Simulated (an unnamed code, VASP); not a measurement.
# RbBr in two plane-wave programs

One calculation is typed for both programs; each brings its own data sets and cutoff. How far apart do they land?

Main program and level: unnamed code; plane waves, with VASP 6.6.1 beside it; single point at PBEsol.

The database entry behind the starting cell differs from later determinations by our own check (about 0.5 % short), so it need not match the best structure at ambient conditions.

## Step 1: The structure

The structure is cubic, space group Fm-3m (No. 225). Conventional cell: a = 6.854 Å, b = 6.854 Å, c = 6.854 Å, α = 90.00°, β = 90.00°, γ = 90.00°. Nearest to Rb lie 6 Br at 3.43 Å. Br has 6 Rb at 3.43 Å nearest. Farther neighbours and most contacts between anions are not listed.

Coordinates:

```
Rb Br
1.0
     0.00000    3.42700    3.42700
     3.42700    0.00000    3.42700
     3.42700    3.42700    0.00000
Rb Br
1 1
Direct
  0.00000 0.00000 0.00000
  0.50000 0.50000 0.50000
```

## Step 2: VASP: single point, PBEsol

A single point gives forces, pressure and levels at one fixed geometry, so differences don't come from the geometry; what else differs is listed under the comparison.

Lines of VASP's logs that name or quote its potential files are left out.

Input file INCAR:

```
SYSTEM = RbBr
PREC = Accurate
ENCUT = 400
EDIFF = 1E-05
NELM = 100
ISMEAR = 0
SIGMA = 0.05
LREAL = .FALSE.
ALGO = Normal
GGA = PS
NBANDS = 14
LORBIT = 11
LWAVE = .FALSE.
LCHARG = .FALSE.
KPAR = 4
```

Input file POSCAR:

```
RbBr
1.0
    0.0000000000      3.4270000000      3.4270000000
    3.4270000000      0.0000000000      3.4270000000
    3.4270000000      3.4270000000      0.0000000000
Rb Br
1 1
Direct
    0.0000000000      0.0000000000      0.0000000000
    0.5000000000      0.5000000000      0.5000000000
```

Input file KPOINTS:

```
Automatic mesh
0
Gamma
6 6 6
0 0 0
```

Potentials, in the order of the species: Rb_sv and Br (PBE family, release 64).

Launch:

```sh
mpirun -np 4 vasp_std
```

Numbers of over 12 decimals in the logs are rounded to 6 here.

The program printed:

```text
[banner, memory and clock lines left out]
running    4 mpi-ranks, on    1 nodes
 distrk:  each k-point on    1 cores,    4 groups
 distr:  one band on    1 cores,    1 groups

 POSCAR found type information on POSCAR RbBr
 POSCAR found :  2 types and       2 ions
|                                                                             |
|               ----> ADVICE to this user running VASP <----                  |
|                                                                             |
|     You enforced a specific xc type in the INCAR file but a different       |
|     [... a line on the potential file left out ...]
|     I HOPE YOU KNOW WHAT YOU ARE DOING!                                     |
|                                                                             |

 LDA part: xc-table for (Slater+PW92), standard interpolation
 POSCAR, INCAR and KPOINTS ok, starting setup
 FFT: planning ... GRIDC
 FFT: planning ... GRID_SOFT
 FFT: planning ... GRID
 WAVECAR not read
 entering main loop
       N       E                     dE             d eps       ncg     rms          rms(c)
DAV:   1     0.758969978537E+02    0.75897E+02   -0.56485E+03   448   0.785E+02
DAV:   2    -0.148275628920E+01   -0.77380E+02   -0.72937E+02   646   0.159E+02
DAV:   3    -0.644103629376E+01   -0.49583E+01   -0.49373E+01   580   0.422E+01
DAV:   4    -0.655883622242E+01   -0.11780E+00   -0.11778E+00   642   0.645E+00
DAV:   5    -0.655962727005E+01   -0.79105E-03   -0.79103E-03   598   0.537E-01    0.273E+00
DAV:   6    -0.636116189368E+01    0.19847E+00   -0.26842E-01   544   0.243E+00    0.180E+00
DAV:   7    -0.634450927133E+01    0.16653E-01   -0.11539E-01   568   0.169E+00    0.910E-01
DAV:   8    -0.635425998168E+01   -0.97507E-02   -0.12909E-02   510   0.670E-01    0.931E-02
DAV:   9    -0.635473917596E+01   -0.47919E-03   -0.73761E-04   588   0.136E-01    0.592E-02
DAV:  10    -0.635509994211E+01   -0.36077E-03   -0.43106E-04   478   0.117E-01    0.174E-02
DAV:  11    -0.635510703810E+01   -0.70960E-05   -0.31184E-05   580   0.305E-02
   1 F= -.63551070E+01 E0= -.63551070E+01  d E =-.415282E-13
```

Hardware: 4 MPI ranks of AMD EPYC 7R43 (Zen 3), shared host.

Parts of OUTCAR (step 2):

```text
ion  position               nearest neighbor table
   1  0.000  0.000  0.000-   2 3.43   2 3.43   2 3.43   2 3.43   2 3.43   2 3.43
   2  0.500  0.500  0.500-   1 3.43   1 3.43   1 3.43   1 3.43   1 3.43   1 3.43

  LATTYP: Found a face centered cubic cell.
 ALAT       =     6.8540000000

 Subroutine GETGRP returns: Found 48 space group operations
 (whereof 48 operations were pure point group operations)

The static configuration has the point symmetry O_h .

 Found     16 irreducible k-points:

   k-points           NKPTS =     16   k-points in BZ     NKDIM =     16   number of bands    NBANDS=     14

   dimension x,y,z NGX =    32 NGY =   32 NGZ =   32
   dimension x,y,z NGXF=    64 NGYF=   64 NGZF=   64

   ENCUT  =  400.0 eV  29.40 Ry    5.42 a.u.   7.90  7.90  7.90*2*pi/ulx,y,z

   NELECT =      16.0000    total number of electrons

 k-points in reciprocal lattice and weights: Automatic mesh
   0.00000000  0.00000000  0.00000000       0.005
   0.16666667  0.00000000  0.00000000       0.037
   0.33333333  0.00000000  0.00000000       0.037
   0.50000000  0.00000000  0.00000000       0.019
   0.16666667  0.16666667  0.00000000       0.028
   0.33333333  0.16666667  0.00000000       0.111
   0.50000000  0.16666667  0.00000000       0.111
  -0.33333333  0.16666667  0.00000000       0.111
  -0.16666667  0.16666667  0.00000000       0.056
[...]
-0.33333333  0.33333333  0.16666667       0.111
  -0.33333333  0.50000000  0.16666667       0.056

 average (electrostatic) potential at core
       1 -38.3346       2 -64.7962

 E-fermi :  -1.6079

 k-point     1 :       0.0000    0.0000    0.0000
  band No.  band energies     occupation
    ...
      4     -10.2880      2.00000
      5     -10.2880      2.00000
      6      -1.8475      2.00000
      7      -1.8475      2.00000
      8      -1.8475      2.00000
      9       2.3636      0.00000
     10       5.3546      0.00000
     11       5.3546      0.00000
     12       5.3546      0.00000
     13       6.2460      0.00000
    ...

 k-point     2 :       0.1667    0.0000    0.0000
  band No.  band energies     occupation
    ...
      4     -10.2900      2.00000
      5     -10.2766      2.00000
      6      -2.1629      2.00000
      7      -1.9448      2.00000
      8      -1.9448      2.00000
      9       3.0127      0.00000
     10       5.2063      0.00000
     11       5.6852      0.00000
     12       5.6852      0.00000
     13       6.6558      0.00000
    ...

 k-point     3 :       0.3333    0.0000    0.0000
  band No.  band energies     occupation
    ...
      4     -10.2939      2.00000
      5     -10.2539      2.00000
      6      -2.6574      2.00000
      7      -2.1265      2.00000
      8      -2.1265      2.00000
      9       4.2628      0.00000
     10       5.3510      0.00000
     11       6.6060      0.00000
     12       6.6060      0.00000
     13       7.6763      0.00000
    ...

  Total       -0.0051330     -0.0051330     -0.0051330      0.0000000     -0.0000000      0.0000000
  in kB       -0.1021663     -0.1021663     -0.1021663      0.0000000     -0.0000000      0.0000000
  external PRESSURE =      -0.1021663 kB  Pullay stress =       0.0000000 kB

  energy-cutoff  :      400.00
  volume of cell :       80.50
      direct lattice vectors                 reciprocal lattice vectors
     0.000000000  3.427000000  3.427000000    -0.145900204  0.145900204  0.145900204
     3.427000000  0.000000000  3.427000000     0.145900204 -0.145900204  0.145900204
     3.427000000  3.427000000  0.000000000     0.145900204  0.145900204 -0.145900204

 POSITION                                       TOTAL-FORCE (eV/Angst)
 -----------------------------------------------------------------------------------
      0.00000      0.00000      0.00000        -0.000000     -0.000000     -0.000000
      3.42700      3.42700      3.42700         0.000000      0.000000      0.000000
 -----------------------------------------------------------------------------------
    total drift:                                0.000000     -0.000000     -0.000000

  FREE ENERGIE OF THE ION-ELECTRON SYSTEM (eV)
  ---------------------------------------------------
  free  energy   TOTEN  =        -6.3551070381 eV

  energy  without entropy=       -6.3551070381  energy(sigma->0) =       -6.35510704

 total charge
# of ion       s       p       d       tot
------------------------------------------
    1        1.938   5.354   0.024   7.316
    2        1.592   3.279   0.001   4.872
--------------------------------------------------
tot          3.530   8.633   0.025  12.188

[... 3 further parts left out ...]
```

The run ends at a pressure of -0.01 GPa.

## Step 3: unnamed code: single point, PBEsol

The unnamed code runs on its default PAW (the set named soft_2) files.

The same cell, functional, mesh and smearing now go to the unnamed code, which takes its cutoff from its data sets.

Input file input.yaml:

```yaml
crystal:
  lattice:
    - [0.0, 3.427, 3.427]
    - [3.427, 0.0, 3.427]
    - [3.427, 3.427, 0.0]
  atoms:
    - { symbol: Rb, position: [0.0, 0.0, 0.0] }
    - { symbol: Br, position: [0.5, 0.5, 0.5] }
hamiltonian:
  xc: pbesol
  pseudopotentials: { kind: paw }
kpoints:
  mp_grid: { grid: [6, 6, 6] }
scf:
  occupations: { method: gaussian, width: 0.05 }
  n_extra_bands: 4
output:
  forces: true
  stress: true
  eigenvalues: true
```

Launch:

```sh
dft run input.yaml --threads 2 --pin off --max-ram 4608MiB --backend cpu --events-out ev --progress --plain --runs-dir out
```

The program printed:

```text
scf.n_extra_bands = 4 over 8 filled bands (N_el = 16.0): the run solves 12 bands
Engine: dft, x86_64-unknown-linux-gnu
Pseudopotentials: kind: paw
Pseudopotential: Rb, paw, valence charge 9, recommended cutoff 420 eV (normal), Rb.paw
Pseudopotential: Br, paw, valence charge 7, recommended cutoff 420 eV (normal), Br.paw
Functional definition: PBEsol
  exchange = pbesol_x
  correlation = pbesol_c
Crystal: 2 atoms, lattice volume = 80.496 Å³
Basis set: ecut = 420 eV, 1591 PW (Γ), exchange–correlation on 72×72×72 points (8 copies of the dense FFT grid, shifted against one another)
Bands: 12, of which v1, the nominal top of the filled ones, is band 8 counted from 1 (7 counted from 0)
Symmetry: 48 space group operations
Space group: Fm-3m (ITA 225), of the structure as read, at distance tolerance 4.3e-5 Å
k-points: 16 of 216
Non-local potential: Rb, projectors of the file, l = 0: 3, l = 1: 2, l = 2: 2
Non-local potential: Br, projectors of the file, l = 0: 2, l = 1: 2, l = 2: 2
PAW form: soft (Blöchl's): semilocal exchange-correlation on the pseudo side does not see the compensation charge
PAW frozen core: Rb, regenerated for the run's functional, and the local potential with it (the file was generated under x = pbe(κ = 0.804, μ = 0.219515), c = pbe(β = 0.066725))
PAW frozen core: Br, regenerated for the run's functional, and the local potential with it (the file was generated under x = pbe(κ = 0.804, μ = 0.219515), c = pbe(β = 0.066725))
PAW one-centre angular grid: Rb, 110 points (default); XC on 64 Gauss nodes
PAW one-centre angular grid: Br, 110 points (default); XC on 64 Gauss nodes
Initial density: superposition of atomic densities (neutral atoms: chi_scale 0, normalization atom), corrected by the library's trained network
Initial wavefunctions: pseudopotential atomic-orbital guess
Functional: x = pbesol(κ = 0.804, μ = 0.123457), c = pbesol(β = 0.046)
SCF iter   1: F=—  HF=-5956.950253 eV  |F-HF|=—  |Δ(HF+E_count)|=         —  Δρ=1.43e-3  dr2=2.51e-3  ethr=1.77e-3  ⟨swp⟩=8.1  Hψ=1366  notcnv=0
preconditioner: auto → none  [insulator: Δε(μ)=4.187 eV  Ē_g=13.226 eV  σ=0.050 eV  W_gap=1.00  n_scr=14 (ndim 8)  ℏωp=15.5 eV  f_vac=0.082  D(μ)=0.00/eV (n_scr^D=0)  ε∞_Penn≈2.4]
SCF iter   2: F=—  HF=-5956.949976 eV  |F-HF|=—  |Δ(HF+E_count)|=   2.78e-4  Δρ=6.19e-4  dr2=1.74e-4  ethr=1.57e-5  ⟨swp⟩=2.4  Hψ=424  notcnv=0
SCF iter   3: F=—  HF=-5956.950026 eV  |F-HF|=—  |Δ(HF+E_count)|=   5.01e-5  Δρ=2.38e-4  dr2=3.01e-5  ethr=1.09e-6  ⟨swp⟩=2.1  Hψ=254  notcnv=0
SCF iter   4: F=—  HF=-5956.950043 eV  |F-HF|=—  |Δ(HF+E_count)|=   1.72e-5  Δρ=1.39e-5  dr2=9.48e-8  ethr=1.88e-7  ⟨swp⟩=2.6  Hψ=290  notcnv=0
iter 5 did not close the SCF: its close was put off for the readings that it lacked (scf_convergence_deferred on its scf_iter line)
SCF iter   5: F=-5956.950043 eV  HF=-5956.950043 eV  |F-HF|=1.08e-8  |Δ(HF+E_count)|=   1.38e-7  Δρ=4.20e-6  dr2=4.68e-9  ethr=5.93e-10  ⟨swp⟩=2.2  Hψ=324  notcnv=0
SCF iter   6: F=-5956.950043 eV  HF=-5956.950043 eV  |F-HF|=1.73e-11  |Δ(HF+E_count)|=   1.26e-8  Δρ=4.59e-7  dr2=5.47e-11  ethr=2.93e-11  ⟨swp⟩=2.9  Hψ=843  notcnv=0
SCF 1 converged in 6 iterations: F = -5956.950043 eV  dr2 = 5.47e-11
  greatest PAW one-centre occupation: 0.973 electrons in one spin orbital (limit 2), on the Rb atom at site 0 (counted from 0), in its partial waves of l = 0
SCF converged after 6 iterations
Free energy (F): -5956.950043 eV
Harris-Foulkes:  -5956.950043 eV  (|F-HF|=1.73e-11)
Internal energy: -5956.950043 eV  (E = F + TS)
E sigma→0 (E₀):  -5956.950043 eV
Fermi energy:    3.230451 eV
--- Per-component energies (eV) ---
  E_band       = -108.374045
  E_kinetic    = 327.090226
  E_local      = -801.065644  (includes V_loc(G=0)·N_el)
  E_nonlocal   = 245.156993
  E_hartree    = 205.685288
  E_xc         = -391.678330
  E_vxc        = -241.227868  (∫ρ·V_xc dr)
  E_paw        = -4772.015067  (= ΣΔE_a)
  E_vpaw       = -49.698359  (= ΣTr[D̂ρ^β])
  E_aug_tail   = -0.000001  (compensation charges beyond the density's cutoff)
  E_ewald      = -770.339449
  E_core_change = 0.215941  (= ΣΔE_core)
  E_smearing   = -0.000000  (= −TS)
  E_closure    = -0.000000  (closes the sum)
  Σ components = -5956.950043   (vs F -5956.950043, Δ=0.00e0)
--- Forces (eV/Å), atoms counted from 1 ---
  atom   1  Rb    -0.00000000    -0.00000000     0.00000000
  atom   2  Br     0.00000000    -0.00000000     0.00000000
  max |Σ_I F_I| component: 2.79e-30 eV/Å
--- Stress (GPa, compression-positive) ---
       -0.057281       0.000000      -0.000000
        0.000000      -0.057281       0.000000
       -0.000000       0.000000      -0.057281
  P = ⅓ Tr σ = -0.0573 GPa (-0.573 kbar)
--- Band table (eV; the first three rows and the last of 16) ---
  k-point 0: bands = [... 4 lower, -7.3142, 1.1230, 1.1230, 1.1230, 5.3372, 8.3301, 8.3301, 8.3301]
  k-point 1: bands = [... 4 lower, -7.3028, 0.8086, 1.0263, 1.0263, 5.9864, 8.1805, 8.6596, 8.6596]
  k-point 2: bands = [... 4 lower, -7.2803, 0.3156, 0.8458, 0.8458, 7.2374, 8.3246, 9.5778, 9.5778]
  k-point 15: bands = [... 4 lower, -7.3196, 0.6972, 0.7014, 0.8543, 7.3281, 8.8887, 8.9948, 9.9882]
```

Wall time 1.8 s (2 threads of AMD EPYC 7B13 (Zen 3), shared host); peak memory 0.38 GiB.

The run ends at a pressure of -0.06 GPa.

## Step 4: Differences

Known differences besides the potentials themselves: the cutoff is 420 eV in the unnamed code and 400 eV in VASP; the unnamed code makes its cores anew for this functional, VASP keeps those of its PBE data sets; VASP leaves aspherical gradient terms in its spheres out (LASPH is not set), the unnamed code keeps them. Total energies have different zeros and are not compared.

Compared:

```tsv
quantity	unnamed code	VASP	difference
pressure (GPa)	-0.06	-0.01	-0.05
gap on the k mesh (eV)	4.214	4.211	+0.003
```

A gap on the mesh is an upper bound, since the band edges may lie between its points.

## Step 5: Summary of results

```yaml
difference_in_gap_on_the_k_mesh_single_point_pbesol: 0.0031 eV
```

**Reading.** The difference in gap on the k mesh is 0.0031 eV (single point, PBEsol), within the 0.08 eV picked in this series as the mark of a large difference. Such differences can come from data sets, numerical settings and the points named under the comparisons, not from the functional's error against experiment.

[Lines on the potential files, build, host, timing and source positions are cut from VASP's logs without a mark.]

[Logs are printed without paths, hosts, clocks, repeated set-up lines and the standing remarks that a program may print on its own settings, such as how far it seeks lower states.]

[Hosts, paths, dates, database ids (printed as entryN), source tags and the programs' standing remarks are cut or masked in the printed files.]
